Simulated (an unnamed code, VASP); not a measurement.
# TiS2: VASP beside the unnamed code

Wanted: the spread between two codes on one cell, functional and k mesh. The cell is taken from a series of runs on this material, whose earlier steps may have relaxed, scaled, displaced or heated it; both programs get it as it stands.

Main program and level: unnamed code; plane waves, with VASP 6.6.1 beside it; PBEsol.

## Step 1: Starting point

It takes space group P-3m1 (No. 164, trigonal). Conventional cell: a = 3.351 Å, b = 3.351 Å, c = 5.637 Å, α = 90.00°, β = 90.00°, γ = 120.00°. Nearest to Ti lie 6 S at 2.40 Å. Nearest to S lie 3 Ti at 2.40 Å. Farther neighbours and most contacts between anions are not listed.

Coordinates:

```cif
data_structure
_symmetry_space_group_name_H-M 'P 1'
_symmetry_Int_Tables_number 1
_cell_length_a 3.3515
_cell_length_b 3.3515
_cell_length_c 5.6375
_cell_angle_alpha 90.000
_cell_angle_beta 90.000
_cell_angle_gamma 120.000
_cell_volume 54.84
loop_
_atom_site_label
_atom_site_type_symbol
_atom_site_fract_x
_atom_site_fract_y
_atom_site_fract_z
_atom_site_occupancy
Ti1 Ti 0.00000 0.00000 0.00000 1
S2 S 0.33333 0.66667 0.25262 1
S3 S 0.66667 0.33333 0.74738 1
```

## Step 2: unnamed code: zone-centre phonons, PBEsol

The unnamed code runs on its PAW soft_1 files.

Second derivatives magnify differences that forces hide, and they need a tight electronic threshold.

The input, input.yaml:

```yaml
crystal:
  lattice:
    - [3.3514608295, 0.0, 0.0]
    - [-1.6757304148, 2.9024502181, 0.0]
    - [0.0, 0.0, 5.6374626744]
  atoms:
    - { symbol: Ti, position: [0.0, 0.0, 0.0] }
    - { symbol: S, position: [0.3333333333, 0.6666666667, 0.2526196678] }
    - { symbol: S, position: [0.6666666667, 0.3333333333, 0.7473803322] }
kpoints:
  mp_grid: { grid: [15, 15, 8] }
hamiltonian:
  xc: pbesol
  pseudopotentials: { kind: paw, paw: { folder: soft_1 }, xc_functional: pbe }
scf:
  occupations: { method: methfessel_paxton, width: 0.2 }
output:
  eigenvalues: true
phonons:
  method: dfpt
```

Run with:

```bash
$ dft run input.yaml --threads 4 --pin off --max-ram 16384MiB --backend cpu --events-out ev --progress --plain --runs-dir out
```

Numbers of over 12 decimals in the logs are rounded to 6 here.

The program printed:

```text
Engine: dft, aarch64-unknown-linux-gnu
Pseudopotentials: kind: paw
Pseudopotential: Ti, paw, valence charge 12, recommended cutoff 420 eV (normal), soft_1/Ti.paw
Pseudopotential: S, paw, valence charge 6, recommended cutoff 420 eV (normal), soft_1/S.paw
Functional definition: PBEsol
  exchange = pbesol_x
  correlation = pbesol_c
Crystal: 3 atoms, lattice volume = 54.838 Å³
Basis set: ecut = 420 eV, 1099 PW (Γ), exchange–correlation on 48×48×80 points (8 copies of the dense FFT grid, shifted against one another)
Bands: 16, of which v1, the nominal top of the filled ones, is band 12 counted from 1 (11 counted from 0)
Symmetry: 12 space group operations
k-points: 488 of 1800 (irreducible under 2 space group operations, time reversal used)
Non-local potential: Ti, projectors of the file, l = 0: 3, l = 1: 2, l = 2: 3, l = 3: 1
Non-local potential: S, projectors of the file, l = 0: 2, l = 1: 2, l = 2: 1
PAW form: soft (Blöchl's): semilocal exchange-correlation on the pseudo side does not see the compensation charge
PAW frozen core: Ti, regenerated for the run's functional, and the local potential with it (the file was generated under x = pbe(κ = 0.804, μ = 0.219515), c = pbe(β = 0.066725))
PAW frozen core: S, regenerated for the run's functional, and the local potential with it (the file was generated under x = pbe(κ = 0.804, μ = 0.219515), c = pbe(β = 0.066725))
PAW one-centre angular grid: Ti, 590 points (default); XC on 64 Gauss nodes
PAW one-centre angular grid: S, 110 points (default); XC on 64 Gauss nodes
Initial density: superposition of atomic densities (chi_scale 0.1, normalization cell, long waves kept (reshape's long-wave potential 0.06 eV rms))
Initial wavefunctions: pseudopotential atomic-orbital guess
Functional: x = pbesol(κ = 0.804, μ = 0.123457), c = pbesol(β = 0.046)
SCF iter   1: F=—  HF=-4249.676786 eV  |F-HF|=—  |Δ(HF+E_count)|=         —  Δρ=9.37e-2  dr2=1.53e1  ethr=3.10e-3  ⟨swp⟩=5.4  Hψ=42224  notcnv=0
preconditioner: auto → Kerker (q_TF=auto, 2.377 Å⁻¹)  [metal: Δε(μ)=0.017 eV  Ē_g=6.561 eV  σ=0.200 eV  W_gap=0.07  n_scr=10 (ndim 8)  ℏωp=20.1 eV  f_vac=0.000  D(μ)=1.39/eV (n_scr^D=2)]
SCF iter   2: F=—  HF=-4248.481529 eV  |F-HF|=—  |Δ(HF+E_count)|=    1.20e0  S|Δr|=    0.00e0  Δρ=4.92e-2  dr2=5.16e0  ethr=3.10e-3  ⟨swp⟩=2.7  Hψ=14214  notcnv=0
SCF iter   3: F=—  HF=-4247.778590 eV  |F-HF|=—  |Δ(HF+E_count)|=   7.03e-1  S|Δr|=    0.00e0  Δρ=9.97e-3  dr2=1.86e-1  ethr=3.10e-3  ⟨swp⟩=3.1  Hψ=13521  notcnv=0  defer=3
SCF iter   4: F=—  HF=-4247.749336 eV  |F-HF|=—  |Δ(HF+E_count)|=   2.93e-2  S|Δr|=    0.00e0  Δρ=3.92e-3  dr2=1.34e-2  ethr=7.77e-4  ⟨swp⟩=1.3  Hψ=11633  notcnv=0
SCF iter   5: F=—  HF=-4247.748982 eV  |F-HF|=—  |Δ(HF+E_count)|=   3.54e-4  S|Δr|=    0.00e0  Δρ=1.68e-3  dr2=2.31e-3  ethr=5.59e-5  ⟨swp⟩=2.1  Hψ=10825  notcnv=0
SCF iter   6: F=—  HF=-4247.749204 eV  |F-HF|=—  |Δ(HF+E_count)|=   2.22e-4  S|Δr|=    0.00e0  Δρ=5.12e-4  dr2=1.94e-4  ethr=9.62e-6  ⟨swp⟩=2.5  Hψ=11270  notcnv=0
SCF iter   7: F=—  HF=-4247.749214 eV  |F-HF|=—  |Δ(HF+E_count)|=   9.66e-6  S|Δr|=    0.00e0  Δρ=9.16e-5  dr2=6.95e-6  ethr=8.08e-7  ⟨swp⟩=2.5  Hψ=13236  notcnv=0
SCF iter   8: F=—  HF=-4247.749218 eV  |F-HF|=—  |Δ(HF+E_count)|=   3.66e-6  S|Δr|=    0.00e0  Δρ=2.03e-5  dr2=2.89e-7  ethr=2.90e-8  ⟨swp⟩=2.2  Hψ=11246  notcnv=0
SCF iter   9: F=—  HF=-4247.749218 eV  |F-HF|=—  |Δ(HF+E_count)|=   4.98e-8  S|Δr|=    0.00e0  Δρ=8.31e-6  dr2=5.60e-8  ethr=1.21e-9  ⟨swp⟩=2.2  Hψ=11150  notcnv=0
SCF iter  10: F=—  HF=-4247.749218 eV  |F-HF|=—  |Δ(HF+E_count)|=   2.50e-9  S|Δr|=    0.00e0  Δρ=8.41e-7  dr2=4.10e-10  ethr=2.33e-10  ⟨swp⟩=2.6  Hψ=11030  notcnv=0
SCF iter  11: F=—  HF=-4247.749218 eV  |F-HF|=—  |Δ(HF+E_count)|=  4.83e-10  S|Δr|=    0.00e0  Δρ=2.24e-7  dr2=2.79e-11  ethr=1.71e-12  ⟨swp⟩=2.5  Hψ=14245  notcnv=0
SCF iter  12: F=-4247.749218 eV  HF=-4247.749218 eV  |F-HF|=0.00e0  |Δ(HF+E_count)|=  3.00e-11  S|Δr|=    0.00e0  Δρ=5.65e-8  dr2=2.15e-12  ethr=1.00e-12  ⟨swp⟩=7.1  Hψ=37155  notcnv=0
the search or the solves at the SCF's close seem to have found levels that the self-consistency loop had missed (the run counts 2). By its estimate they hold under 1e-12 electrons; where the run keeps them, the occupations were computed again with them
SCF 1 converged in 12 iterations: F = -4247.749218 eV  dr2 = 2.15e-12
  greatest PAW one-centre occupation: 0.998 electrons in one spin orbital (limit 2), on the Ti atom at site 0 (counted from 0), in its partial waves of l = 0
DFPT response loops at Γ: preconditioner auto → Kerker (q_TF=auto, 2.377 Å⁻¹) (partly filled bands, converged f_vac=0.004); β = 1.00, the filter's whole step (`scf.mixing.beta` (0.50) is not read by the response loops under this deck's `scf.mixing.preconditioner`; to damp them name `kerker` or `kerker_dos`, under which they read `scf.mixing.beta`, and type it under 1.00, their step now; both keys bind the ground state too); Broyden in place of MSR1
SCF converged after 12 iterations
Stability not checked: this state was not tested for a lower state beside it, because cold or Methfessel-Paxton smearing, or corrected tetrahedra, fill the levels in a way that the test cannot read (fill_not_monotonic; see scf.lower_state_search)
Free energy (F): -4247.749218 eV
Harris-Foulkes:  -4247.749218 eV  (|F-HF|=0.00e0)
Internal energy: -4247.751136 eV  (E = F + TS)
E sigma→0 (E₀):  -4247.749697 eV
Entropy (-TS):   0.001919 eV (0.640 meV/atom)
Fermi energy:    8.285934 eV
--- Per-component energies (eV) ---
  E_band       = -201.767228
  E_kinetic    = 490.817702
  E_local      = -1601.962558  (includes V_loc(G=0)·N_el)
  E_nonlocal   = 129.964265
  E_hartree    = 640.635607
  E_xc         = -291.956812
  E_vxc        = -311.062032  (∫ρ·V_xc dr)
  E_paw        = -2200.575609  (= ΣΔE_a)
  E_vpaw       = -190.795748  (= ΣTr[D̂ρ^β])
  E_aug_tail   = -0.000074  (compensation charges beyond the density's cutoff)
  E_ewald      = -1414.936940
  E_core_change = 0.263283  (= ΣΔE_core)
  E_smearing   = 0.001919  (= −TS)
  E_closure    = 0.000000  (closes the sum)
  Σ components = -4247.749218   (vs F -4247.749218, Δ=0.00e0)
--- Band table (eV; the first three rows and the last of 488) ---
  k-point 0: bands = [... 8 lower, 5.5387, 8.3249, 8.5163, 8.5163, 8.8410, 8.8410, 9.1657, 11.9227]
  k-point 1: bands = [... 8 lower, 5.5456, 7.8667, 8.4851, 8.4851, 8.8385, 8.8385, 9.4168, 11.9737]
  k-point 2: bands = [... 8 lower, 5.5627, 7.0347, 8.4129, 8.4129, 8.8313, 8.8313, 9.6964, 12.0972]
  k-point 487: bands = [... 8 lower, 4.9368, 5.2331, 5.6671, 6.4849, 9.3332, 9.9773, 10.2457, 11.3104]
--- Phonons (Γ-DFPT): 4 representative perturbations + reference, on 488 of 1800 k-points (Σ response iterations 12) ---
  k mesh reduced under 2 symmetry operations, with k and −k counted as one. Each operation leaves every solved perturbation unchanged. A smaller set is not used because it would not reduce the number of displacements times k-points to solve
  ASR residual: 4.003e-5 → 0.000e0 eV/Å²; symmetrization residual: 7.719e-6 eV/Å²
  ASR residual per site (eV/Å²): 4.58e-6 4.00e-5 4.00e-5
  Γ frequencies (cm⁻¹): 0.00 0.00 0.00 176.57 176.57 242.33 242.33 332.33 374.66
  non-analytic LO–TO correction: not included (Born effective charges unavailable; polar crystals: no LO–TO splitting at Γ)
```

It took 46 s on 4 threads of Arm Neoverse V1, shared host; peak memory 1.5 GiB.

(Part 1 of 2 ends here.)

[Lines on the potential files, build, host, timing and source positions are cut from VASP's logs without a mark.]

[Logs are printed without paths, hosts, clocks, repeated set-up lines and the standing remarks that a program may print on its own settings, such as how far it seeks lower states.]

[Hosts, paths, dates, database ids (printed as entryN), source tags and the programs' standing remarks are cut or masked in the printed files.]

[VASP runs that did not converge can be left out without a line of their own.]
